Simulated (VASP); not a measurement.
## A VASP study of LaAsRuO (LDA): structure first, properties next

What structure does LaAsRuO take at this level, and what are its properties? The steps: full relaxation (LDA), second relaxation, density, ELF and potential (LDA), bands along the symmetry lines (LDA), density of states (LDA), zone-centre phonons (LDA), field gradients at the nuclei (LDA), volume scan with LDA and fit for LDA. The start is a computed cell from the Materials Project.

Calculated with VASP 6.6.1; LDA, no spin polarisation; plane waves and PAW (La, As, Ru_pv, O).

This is a report of a sequence of runs, with most program output left out.

## Step 1: The starting structure

Before any relaxation, the start is as follows. It takes space group P4/nmm (No. 129, tetragonal). Conventional cell: a = 4.188 Å, b = 4.188 Å, c = 9.116 Å, α = 90.00°, β = 90.00°, γ = 90.00°. La has 4 Ru at 2.84 Å and 1 As at 3.14 Å and 4 O at 3.37 Å nearest. As has 4 O at 2.15 Å nearest. Nearest to Ru lie 4 La at 2.84 Å and 4 Ru at 2.96 Å. O has 4 As at 2.15 Å and 4 La at 3.37 Å nearest. Farther neighbours and most contacts between anions are not listed.

## Step 2: Full relaxation (LDA)

The start need not lie at this functional's minimum. ISIF = 3 frees volume, shape and positions, and EDIFFG sets the threshold on forces and stress at which the search stops. LDA, the lowest rung, knows the local density alone.

The input, INCAR:

```
SYSTEM = LaAsRuO
PREC = Accurate
ENCUT = 520
EDIFF = 1E-06
NELM = 100
ISMEAR = 0
SIGMA = 0.05
LREAL = .FALSE.
ALGO = Normal
GGA = CA
NBANDS = 44
LASPH = .TRUE.
LORBIT = 11
LWAVE = .FALSE.
LCHARG = .FALSE.
KPAR = 4
IBRION = 2
NSW = 60
ISIF = 3
EDIFFG = -0.01
```

The input, POSCAR:

```
LaAsRuO
1.0
    4.1875720000      0.0000000000      0.0000000000
    0.0000000000      4.1875720000      0.0000000000
    0.0000000000      0.0000000000      9.1158540000
La As Ru O
2 2 2 2
Direct
    0.0000000000      0.5000000000      0.7898370000
    0.5000000000      0.0000000000      0.2101630000
    0.0000000000      0.5000000000      0.4451850000
    0.5000000000      0.0000000000      0.5548150000
    0.0000000000      0.0000000000      0.0000000000
    0.5000000000      0.5000000000      0.0000000000
    0.0000000000      0.0000000000      0.5000000000
    0.5000000000      0.5000000000      0.5000000000
```

The input, KPOINTS:

```
Automatic mesh
0
Gamma
6 6 3
0 0 0
```

The projector-augmented-wave data sets are La, As, Ru_pv and O (LDA family, release 64).

Command:

```
$ mpirun -np 4 vasp_std
```

Elapsed: 4.9 min, on 4 MPI ranks of Intel Xeon 6975P-C (Granite Rapids), shared host; peak memory 1.3 GiB.

This run has no spin polarisation, although Ru can carry a moment. The k-mesh is coarse for a metal. After so large a change of volume the plane waves of the start cell no longer fit, so the final stress carries a basis-set error. The run keeps the 16 symmetry operations of its start, so it cannot find a distortion of lower symmetry.

Step by step:

| step | energy less that of the first step (eV) | largest force (eV/Å) | pressure (GPa) | volume (Å³) |
| --- | --- | --- | --- | --- |
| 1 | 0.0000 | 0.5144 | -6.75 | 159.85 |
| 2 | -0.1247 | 0.8797 | 6.16 | 141.16 |
| 3 | -0.2650 | 0.4665 | -0.07 | 148.57 |
| 4 | -0.2650 | 0.4781 | 0.10 | 148.35 |
| 5 | -0.2942 | 0.3790 | 0.15 | 147.55 |
| 6 | -0.3092 | 0.2203 | 0.28 | 146.36 |
| 7 | -0.3189 | 0.1498 | -0.51 | 146.95 |
| 8 | -0.3207 | 0.0960 | -1.00 | 147.33 |
| 9 | -0.3259 | 0.0640 | -0.80 | 146.79 |
| 10 | -0.3315 | 0.0216 | -0.23 | 145.46 |
| 11 | -0.3316 | 0.0284 | -0.18 | 145.37 |
| 12 | -0.3319 | 0.0114 | -0.06 | 145.18 |
| 13 | -0.3320 | 0.0213 | 0.11 | 144.94 |
| 14 | -0.3322 | 0.0193 | 0.03 | 144.98 |
| 15 | -0.3322 | 0.0236 | -0.02 | 145.02 |
| 16 | -0.3322 | 0.0191 | 0.02 | 145.01 |
| 17 | -0.3322 | 0.0200 | 0.03 | 145.00 |
| 18 | -0.3322 | 0.0231 | 0.01 | 145.01 |
| 19 | -0.3322 | 0.0241 | 0.01 | 145.01 |
| 20 | -0.3322 | 0.0246 | 0.02 | 145.01 |
| 21 | -0.3323 | 0.0163 | -0.04 | 145.04 |
| 22 | -0.3323 | 0.0073 | -0.07 | 145.07 |

| conventional cell, symmetrised | before | after | change |
| --- | --- | --- | --- |
| a (Å) | 4.188 | 4.081 | -2.6 % |
| b (Å) | 4.188 | 4.081 | -2.6 % |
| c (Å) | 9.116 | 8.713 | -4.4 % |
| volume (Å³/atom) | 19.98 | 18.13 | -9.2 % |

The atoms that moved most (Å, as changes of fractional coordinates times the final cell):

| atom | dx | dy | dz | length |
| --- | --- | --- | --- | --- |
| As4 | 0.000 | 0.000 | 0.114 | 0.114 |
| As3 | 0.000 | 0.000 | -0.114 | 0.114 |

The relaxed structure:

```
La As Ru O
1.0
     4.08052    0.00000    0.00000
     0.00000    4.08052    0.00000
     0.00000    0.00000    8.71255
La As Ru O
2 2 2 2
Direct
  0.00000 0.50000 0.79037
  0.50000 0.00000 0.20963
  0.00000 0.50000 0.43214
  0.50000 0.00000 0.56786
  0.00000 0.00000 0.00000
  0.50000 0.50000 0.00000
  0.00000 0.00000 0.50000
  0.50000 0.50000 0.50000
```

Numbers from this step:

```yaml
electrons: 72
bands: 44
irreducible_k_points: 20
symmetry_operations: 16
free_energy_toten: -56.2187 eV
energy_at_zero_smearing: -56.2156 eV
fermi_energy: 8.278 eV
pressure: -0.06994 GPa
metallic: yes
scf_cycles_over_all_ionic_steps: 164
```

It ends with a largest force of 0.007 eV/Å and a pressure of -0.07 GPa.

## Step 3: Second relaxation

A relaxation keeps the plane waves of the cell it began with, so it is repeated from the new cell, on a basis made for it.

INCAR is that of step 2.

The input, POSCAR:

```
LaAsRuO
1.0
    4.0805177446      0.0000000000      0.0000000000
    0.0000000000      4.0805177446      0.0000000000
    0.0000000000      0.0000000000      8.7125498429
La As Ru O
2 2 2 2
Direct
    0.0000000000      0.5000000000      0.7903688671
    0.5000000000      0.0000000000      0.2096311329
    0.0000000000      0.5000000000      0.4321408285
    0.5000000000      0.0000000000      0.5678591715
    0.0000000000      0.0000000000      0.0000000000
    0.5000000000      0.5000000000      0.0000000000
    0.0000000000      0.0000000000      0.5000000000
    0.5000000000      0.5000000000      0.5000000000
```

KPOINTS is that of step 2.

Command:

```
$ mpirun -np 4 vasp_std
```

Elapsed: 26 s, on 4 MPI ranks; peak memory 1.1 GiB; 82 s of CPU time.

Little changed from the start: no atom moved by 0.005 Å and no cell edge by 0.1 %.

Numbers from this step:

```yaml
free_energy_toten: -56.2110 eV
energy_at_zero_smearing: -56.2079 eV
pressure: -0.05873 GPa
scf_cycles_over_all_ionic_steps: 15
```

It ends with a largest force of 0.006 eV/Å and a pressure of -0.06 GPa. The volume moved by under 0.01 %: the run met its threshold at the first step.

## Step 4: Density, ELF and potential (LDA)

A single point on the relaxed cell gives a clean self-consistent state, with density, ELF and potential written out.

Changes to INCAR since step 3:

```diff
@@ -14,7 +14,5 @@
 LWAVE = .FALSE.
-LCHARG = .FALSE.
-KPAR = 4
-IBRION = 2
-NSW = 60
-ISIF = 3
-EDIFFG = -0.01
+LCHARG = .TRUE.
+ISIF = 2
+LELF = .TRUE.
+LVHAR = .TRUE.
```

POSCAR is that of step 3.

KPOINTS is that of step 3.

Command:

```
$ mpirun -np 4 vasp_std
```

Run time: 28 s. Hardware: 4 MPI ranks; peak memory 0.75 GiB.

This step gave:

```
SCF cycles : 15
```

Valence electrons inside each PAW sphere by angular momentum. Sphere charges, by row:

| atom | s (e) | p (e) | d (e) | f (e) | tot (e) |
| --- | --- | --- | --- | --- | --- |
| La1 | 2.06 | 5.538 | 1.016 | 0.312 | 8.925 |
| La2 | 2.06 | 5.538 | 1.016 | 0.312 | 8.925 |
| As3 | 1.362 | 1.209 | 0.091 | 0 | 2.662 |
| As4 | 1.362 | 1.209 | 0.091 | 0 | 2.662 |
| Ru5 | 0.384 | 6.086 | 6.322 | 0 | 12.79 |
| Ru6 | 0.384 | 6.086 | 6.322 | 0 | 12.79 |
| O7 | 1.613 | 3.305 | 0 | 0 | 4.918 |
| O8 | 1.613 | 3.305 | 0 | 0 | 4.918 |

Valence density in the ac plane at fractional y = 0.000, with atoms of La and As and Ru and O within 0.2 Å of it. It is the smooth field of the valence electrons, not physical close to the nuclei.

Ten steps, logarithmic in the rise over the least value, from '_' (-0.1 e/Å³) to '@' (7.9 e/Å³), each cell a mean:
```
@@@@##++--::::::::::==**%%@@
%%##++==::::::::::::--==**##
++==----::::......::::--==++
----::::::..........::::::--
::::::::..............::::::
..........::::::::::........
......::::::------::::::....
....::::----======--::::::..
::::::--============----::::
++====--====--..--====--==++
%%##++======::__--======**##
@@@@**================++##@@
@@%%**==--==========--==##%%
**++==--::----------::--++**
----::::::::------::::::----
::::::::----======--::::::::
....::--==++******++--::::..
..::::--++**********++--::..
::::--==****++--****++==::::
::::--==******++****++==--::
====--==++********++====--==
****++======++++++======++**
@@%%##++------------==++##%%
@@@@%%++----::::::--==**%%@@
```
Columns run along a (4.1 Å), rows up along c (8.7 Å). Atoms in or near the plane, at fractional coordinates: La at (0.50, 0.21), As at (0.50, 0.57), Ru at (0.00, 0.00), O at (0.00, 0.50).

Electrostatic potential energy in the ac plane at fractional y = 0.000, with atoms of La and As and Ru and O within 0.2 Å of it. With pseudopotentials it is smooth inside the atoms' cores, unlike the true potential.

Ten even steps from '_' (-79 eV) to '@' (5 eV), each cell a mean:
```
..::==##@@@@@@@@@@@@%%**--::
====##%%@@@@@@@@@@@@@@%%**==
##%%@@@@@@@@@@@@@@@@@@@@%%%%
@@@@@@@@@@@@@@@@@@@@@@@@@@@@
@@@@@@@@@@@@@@@@@@@@@@@@@@@@
@@@@@@@@@@@@@@@@@@@@@@@@@@@@
@@@@@@@@@@@@@@@@@@@@@@@@@@@@
@@@@@@@@@@%%%%##%%%%@@@@@@@@
@@@@@@@@%%**======**%%@@@@@@
@@@@@@@@**--==**====##@@@@@@
==**%%%%**--++**====##%%%%++
----##%%##++----==++%%%%++::
--==%%@@@@%%######%%@@@@**--
##%%@@@@@@@@@@@@@@@@@@@@@@%%
@@@@@@@@@@@@@@@@@@@@@@@@@@@@
@@@@@@@@@@%%%%%%%%%%@@@@@@@@
@@@@@@%%##**====++**%%@@@@@@
@@@@@@%%**::______--##%%@@@@
@@@@@@%%==________..**%%@@@@
@@@@@@%%++..______::**%%@@@@
%%@@@@%%##++::..--++%%%%@@@@
++**##%%%%%%######%%%%%%##**
::--++##@@@@@@@@@@@@%%##==--
..::==**@@@@@@@@@@@@%%**--..
```
Columns run along a (4.1 Å; values clipped at the 3rd and 97th percentile), rows up along c (8.7 Å). Atoms in or near the plane, at fractional coordinates: La at (0.50, 0.21), As at (0.50, 0.57), Ru at (0.00, 0.00), O at (0.00, 0.50).

ELF in the ac plane at fractional y = 0.000, with atoms of La and As and Ru and O within 0.2 Å of it. It is the smooth field of the valence electrons, not physical close to the nuclei.

Values, 24 rows by 14 columns, each cell a mean:
```
0.12 0.30 0.44 0.31 0.22 0.22 0.19 0.17 0.20 0.22 0.24 0.35 0.44 0.24
0.41 0.43 0.37 0.28 0.22 0.20 0.17 0.16 0.18 0.20 0.23 0.30 0.41 0.43
0.34 0.33 0.31 0.27 0.22 0.17 0.13 0.12 0.14 0.19 0.24 0.28 0.32 0.34
0.33 0.32 0.30 0.26 0.18 0.13 0.09 0.08 0.10 0.14 0.21 0.27 0.31 0.32
0.26 0.25 0.21 0.17 0.12 0.11 0.11 0.11 0.11 0.11 0.14 0.18 0.23 0.26
0.12 0.12 0.11 0.12 0.18 0.27 0.38 0.40 0.34 0.25 0.15 0.12 0.11 0.12
0.05 0.06 0.11 0.23 0.51 0.72 0.84 0.86 0.81 0.67 0.39 0.19 0.08 0.06
0.07 0.07 0.15 0.37 0.75 0.90 0.95 0.96 0.94 0.88 0.62 0.30 0.10 0.07
0.31 0.25 0.21 0.39 0.77 0.90 0.93 0.93 0.92 0.88 0.63 0.31 0.20 0.27
0.73 0.65 0.40 0.38 0.68 0.80 0.80 0.79 0.81 0.79 0.55 0.35 0.50 0.68
0.80 0.82 0.67 0.45 0.61 0.74 0.73 0.71 0.74 0.73 0.51 0.49 0.77 0.81
0.49 0.70 0.76 0.49 0.53 0.78 0.88 0.89 0.86 0.73 0.44 0.57 0.79 0.64
0.68 0.77 0.71 0.40 0.39 0.73 0.91 0.93 0.87 0.65 0.31 0.49 0.79 0.75
0.82 0.77 0.52 0.23 0.23 0.49 0.72 0.75 0.65 0.42 0.18 0.29 0.66 0.79
0.51 0.42 0.20 0.09 0.11 0.21 0.32 0.34 0.28 0.18 0.09 0.11 0.29 0.46
0.13 0.10 0.06 0.08 0.22 0.37 0.50 0.52 0.46 0.34 0.15 0.07 0.07 0.11
0.05 0.04 0.09 0.26 0.62 0.76 0.80 0.80 0.79 0.74 0.49 0.20 0.05 0.04
0.07 0.07 0.18 0.52 0.83 0.85 0.73 0.68 0.79 0.86 0.75 0.42 0.10 0.07
0.19 0.15 0.23 0.57 0.84 0.81 0.53 0.39 0.66 0.83 0.78 0.47 0.16 0.16
0.31 0.25 0.23 0.46 0.78 0.82 0.69 0.62 0.75 0.83 0.69 0.37 0.22 0.27
0.32 0.31 0.27 0.31 0.58 0.76 0.81 0.81 0.80 0.73 0.46 0.28 0.29 0.32
0.39 0.39 0.35 0.28 0.31 0.42 0.55 0.57 0.51 0.39 0.28 0.30 0.37 0.39
0.30 0.41 0.43 0.32 0.24 0.20 0.18 0.17 0.18 0.21 0.26 0.35 0.45 0.37
0.02 0.18 0.44 0.33 0.23 0.21 0.16 0.14 0.18 0.22 0.26 0.37 0.39 0.10
```
Columns run along a (4.1 Å), rows up along c (8.7 Å). Atoms in or near the plane, at fractional coordinates: La at (0.50, 0.21), As at (0.50, 0.57), Ru at (0.00, 0.00), O at (0.00, 0.50).

In this run the pressure is -0.06 GPa, small enough to go on.

## Step 5: Bands along the symmetry lines (LDA)

The mesh alone shows little of the dispersion and can miss band extrema, so KPOINTS_OPT adds a path through the symmetry points after the self-consistent cycle.

The input, INCAR:

```
SYSTEM = LaAsRuO
PREC = Accurate
ENCUT = 520
EDIFF = 1E-06
NELM = 100
ISMEAR = 0
SIGMA = 0.05
LREAL = .FALSE.
ALGO = Normal
GGA = CA
NBANDS = 56
LASPH = .TRUE.
LORBIT = 11
LWAVE = .FALSE.
LCHARG = .FALSE.
KPAR = 4
```

POSCAR is that of step 4.

KPOINTS is that of step 4.

The input, KPOINTS_OPT:

```
Line mode
12
Line-mode
Reciprocal
  0.00000000   0.00000000   0.00000000 GAMMA
  0.00000000   0.50000000   0.00000000 X

  0.00000000   0.50000000   0.00000000 X
  0.50000000   0.50000000   0.00000000 M

  0.50000000   0.50000000   0.00000000 M
  0.00000000   0.00000000   0.00000000 GAMMA

  0.00000000   0.00000000   0.00000000 GAMMA
  0.00000000   0.00000000   0.50000000 Z

  0.00000000   0.00000000   0.50000000 Z
  0.00000000   0.50000000   0.50000000 R

  0.00000000   0.50000000   0.50000000 R
  0.50000000   0.50000000   0.50000000 A

  0.50000000   0.50000000   0.50000000 A
  0.00000000   0.00000000   0.50000000 Z

  0.00000000   0.50000000   0.00000000 X
  0.00000000   0.50000000   0.50000000 R

  0.50000000   0.50000000   0.00000000 M
  0.50000000   0.50000000   0.50000000 A
```

Command:

```
$ mpirun -np 4 vasp_std
```

Wall time 2.3 min (4 MPI ranks); peak memory 1.6 GiB.

Spin-orbit coupling is off here; with elements this heavy it splits and shifts levels by tenths of an eV or more.

This step gave:

```
bands    : 56
pressure : -0.06015 GPa
```

The electronic bands at the labelled points (eV, zero at the Fermi level; # counts the bands kept):

| point | #16 | #17 | #18 | #19 | #20 | #21 | #22 | #23 |
| --- | --- | --- | --- | --- | --- | --- | --- | --- |
| Γ | -0.43 | -0.42 | -0.42 | 0.36 | 1.45 | 1.78 | 1.78 | 2.03 |
| 0.45 of the way | -0.77 | -0.74 | 0.09 | 0.13 | 0.35 | 0.94 | 1.50 | 1.61 |
| X | -0.99 | -0.99 | -0.55 | -0.55 | 0.01 | 0.01 | 1.18 | 1.18 |
| 0.45 of the way | -0.65 | -0.65 | -0.10 | -0.10 | 0.54 | 0.54 | 0.69 | 0.69 |
| M | -0.38 | -0.38 | -0.17 | -0.17 | 0.76 | 0.76 | 1.44 | 1.44 |
| 0.45 of the way | -1.06 | -0.55 | -0.34 | -0.24 | -0.23 | 1.33 | 1.55 | 1.68 |
| Γ | -0.43 | -0.42 | -0.42 | 0.36 | 1.45 | 1.78 | 1.78 | 2.03 |
| 0.45 of the way | -0.48 | -0.48 | 0.04 | 0.31 | 1.31 | 1.77 | 1.77 | 2.00 |
| Z | -0.55 | -0.55 | 0.22 | 0.56 | 1.17 | 1.77 | 1.77 | 1.97 |
| 0.55 of the way | -0.75 | -0.36 | -0.34 | -0.04 | 0.11 | 0.73 | 0.96 | 1.44 |
| R | -1.06 | -1.06 | -0.44 | -0.44 | 0.07 | 0.07 | 1.61 | 1.61 |
| 0.55 of the way | -0.73 | -0.73 | -0.40 | -0.40 | 0.80 | 0.80 | 1.33 | 1.33 |
| A | -0.38 | -0.38 | -0.20 | -0.20 | 0.49 | 0.49 | 2.43 | 2.43 |
| 0.45 of the way | -1.17 | -1.06 | -0.35 | -0.21 | -0.05 | 1.12 | 1.48 | 1.54 |
| Z | -0.55 | -0.55 | 0.22 | 0.56 | 1.17 | 1.77 | 1.77 | 1.97 |
| jump to X | -0.99 | -0.99 | -0.55 | -0.55 | 0.01 | 0.01 | 1.18 | 1.18 |
| 0.55 of the way | -1.03 | -1.03 | -0.49 | -0.49 | 0.06 | 0.06 | 1.38 | 1.38 |
| R | -1.06 | -1.06 | -0.44 | -0.44 | 0.07 | 0.07 | 1.61 | 1.61 |
| jump to M | -0.38 | -0.38 | -0.17 | -0.17 | 0.76 | 0.76 | 1.44 | 1.44 |
| 0.45 of the way | -0.38 | -0.38 | -0.18 | -0.18 | 0.60 | 0.60 | 1.86 | 1.86 |
| A | -0.38 | -0.38 | -0.20 | -0.20 | 0.49 | 0.49 | 2.43 | 2.43 |

Of the projections kept (La, As, Ru, O), the largest for each band there; the rest of the weight can lie on other orbitals:

| point | #16 | #17 | #18 | #19 | #20 | #21 | #22 | #23 |
| --- | --- | --- | --- | --- | --- | --- | --- | --- |
| Γ | Ru 0.43 | Ru 0.82 | Ru 0.82 | Ru 0.70 | Ru 0.52 | La 0.42 | La 0.42 | La 0.38 |
| X | Ru 0.82 | Ru 0.82 | Ru 0.41 | Ru 0.41 | Ru 0.39 | Ru 0.39 | Ru 0.30 | Ru 0.30 |
| M | Ru 0.85 | Ru 0.85 | Ru 0.48 | Ru 0.48 | La 0.37 | La 0.37 | Ru 0.34 | Ru 0.34 |
| Γ | Ru 0.43 | Ru 0.82 | Ru 0.82 | Ru 0.70 | Ru 0.52 | La 0.42 | La 0.42 | La 0.38 |
| Z | Ru 0.78 | Ru 0.78 | Ru 0.59 | As 0.46 | Ru 0.66 | La 0.36 | La 0.36 | La 0.52 |
| R | Ru 0.76 | Ru 0.76 | Ru 0.70 | Ru 0.70 | As 0.41 | As 0.41 | La 0.34 | La 0.34 |

There is no gap at this level.

## Step 6: Density of states (LDA)

Here the states are counted by energy and projected on the atoms. The mesh is finer than in the run before.

Changes to INCAR since step 5:

```diff
@@ -5,3 +5,3 @@
 NELM = 100
-ISMEAR = 0
+ISMEAR = -5
 SIGMA = 0.05
@@ -16 +16,2 @@
 KPAR = 4
+NEDOS = 2001
```

POSCAR is that of step 5.

The input, KPOINTS:

```
Automatic mesh
0
Gamma
8 8 4
0 0 0
```

Command:

```
$ mpirun -np 4 vasp_std
```

Run time: 72 s. Hardware: 4 MPI ranks; peak memory 1.8 GiB; 3.8 min of CPU time.

On this mesh force components of up to 0.08 eV/Å appear, so the relaxed positions are not converged with the sampling. The DOS at the Fermi level is high for the number of transition-metal atoms. It is one value on this mesh and may be a narrow spike; if it stands, a magnetic instability is possible, which a run without spin can't show. With tetrahedra the forces and stress of a metal are not exact derivatives of the energy.

This step gave:

* SCF cycles: 16
* irreducible k-points: 45
* free energy (TOTEN): -56.1981 eV
* Fermi energy: 8.263 eV
* pressure: -0.1389 GPa
* DOS at the Fermi level: 5.744 states/eV/cell

The density of states has structure finer than the step of the table below, so its rows give means over 0.5 eV, whole bins alone (the curve runs from -12.0 to 2.24 eV). Peaks (eV: height): total -1.82: 9.77, -1.22: 12.6, -0.84: 10.7, -0.24: 11.3; Ru d -1.82: 5.56, -1.22: 6.44, -0.84: 5.33, -0.24: 5.95; O p -5.88: 2.11, -5.13: 1.91, -4.75: 1.70, -3.25: 1.45; As p -1.14: 0.655, -0.84: 0.755, -0.17: 0.929, 1.26: 0.732; La f -0.24: 0.470, 1.56: 0.542.

States under -12.0 eV and over 2.2 eV are left out. The density of states by energy, zero at the Fermi level; means over each step; values in states/eV/cell:

| energy (eV) | total | Ru d | O p | As p | La f | As s |
| --- | --- | --- | --- | --- | --- | --- |
| -11.5 | 2.22 | 9.0e-4 | 0.298 | 0.0247 | 0.00126 | 1.07 |
| -11.0 | 1.31 | 6.1e-4 | 0.164 | 0.0163 | 6.2e-4 | 0.635 |
| -10.5 | 0.603 | 4.4e-4 | 0.0748 | 0.00806 | 6.2e-5 | 0.279 |
| -10.0 | 0.429 | 5.6e-5 | 0.0485 | 0.00647 | 0 | 0.197 |
| -9.5 | 0.330 | 0 | 0.0321 | 0.00557 | 0 | 0.153 |
| -9.0 | 0.427 | 1.4e-4 | 0.0956 | 0.0396 | 1.4e-4 | 0.110 |
| -8.5 | 1.02 | 5.3e-4 | 0.373 | 0.165 | 5.8e-4 | 0.0483 |
| -8.0 | 1.23 | 8.3e-4 | 0.484 | 0.200 | 6.6e-4 | 0.0306 |
| -7.5 | 1.51 | 0.00154 | 0.605 | 0.226 | 6.0e-4 | 0.0374 |
| -7.0 | 1.88 | 0.00297 | 0.781 | 0.257 | 6.9e-4 | 0.0401 |
| -6.5 | 2.14 | 0.00368 | 0.972 | 0.267 | 0.00102 | 0.0319 |
| -6.0 | 3.31 | 0.00614 | 1.65 | 0.360 | 0.00228 | 0.0244 |
| -5.5 | 2.10 | 0.00445 | 1.13 | 0.164 | 0.00151 | 0.0157 |
| -5.0 | 2.82 | 0.0139 | 1.58 | 0.123 | 0.00300 | 0.0595 |
| -4.5 | 2.51 | 0.0515 | 1.03 | 0.232 | 0.00351 | 0.170 |
| -4.0 | 2.45 | 0.0925 | 0.785 | 0.273 | 0.00642 | 0.216 |
| -3.5 | 3.79 | 0.759 | 1.00 | 0.188 | 0.0248 | 0.254 |
| -3.0 | 5.02 | 2.58 | 0.246 | 0.0465 | 0.0799 | 0.0630 |
| -2.5 | 5.56 | 2.81 | 0.227 | 0.0730 | 0.104 | 0.0985 |
| -2.0 | 6.78 | 3.59 | 0.208 | 0.0990 | 0.125 | 0.0896 |
| -1.5 | 7.76 | 4.21 | 0.240 | 0.255 | 0.139 | 0.0288 |
| -1.0 | 9.56 | 4.80 | 0.255 | 0.594 | 0.274 | 0.0433 |
| -0.5 | 8.61 | 4.46 | 0.304 | 0.572 | 0.342 | 0.0544 |
| 0.0 | 6.14 | 2.70 | 0.269 | 0.665 | 0.224 | 0.0672 |
| 0.5 | 3.00 | 0.763 | 0.210 | 0.311 | 0.105 | 0.0601 |
| 1.0 | 4.32 | 0.642 | 0.321 | 0.377 | 0.214 | 0.0627 |
| 1.5 | 5.84 | 0.617 | 0.427 | 0.511 | 0.432 | 0.0602 |

Force by atom:

| atom | x (eV/Å) | y (eV/Å) | z (eV/Å) | size |
| --- | --- | --- | --- | --- |
| La1 | 0.0000 | 0.0000 | 0.0632 | 0.0632 |
| La2 | 0.0000 | 0.0000 | -0.0632 | 0.0632 |
| As3 | 0.0000 | 0.0000 | 0.0842 | 0.0842 |
| As4 | 0.0000 | 0.0000 | -0.0842 | 0.0842 |
| Ru5 | 0.0000 | 0.0000 | 0.0000 | 0.0000 |
| Ru6 | 0.0000 | 0.0000 | 0.0000 | 0.0000 |
| O7 | 0.0000 | 0.0000 | 0.0000 | 0.0000 |
| O8 | 0.0000 | 0.0000 | 0.0000 | 0.0000 |

The finer mesh and the other smearing move the Fermi level by -0.01 eV from the 6×6×3 run, a small shift, which tests the Fermi level alone. Of the states within 0.3 eV of the Fermi level, the largest shares in the PAW spheres are Ru d 45 % and As p 10 %. The rest lies in smaller channels or between the spheres.

(Part 1 of 2 ends here.)

[Lines on the potential files, build, host, timing and source positions are cut from VASP's logs without a mark.]

[Logs are printed without paths, hosts, clocks, repeated set-up lines and the standing remarks that a program may print on its own settings, such as how far it seeks lower states.]

[Hosts, paths, dates, database ids (printed as entryN), source tags and the programs' standing remarks are cut or masked in the printed files.]

[A measured line is paired with the nearest computed mode of its activity, which favours agreement.]

[In band tables of VASP the shares of atoms and orbitals are scaled to a sum of 1 inside the atoms' spheres.]
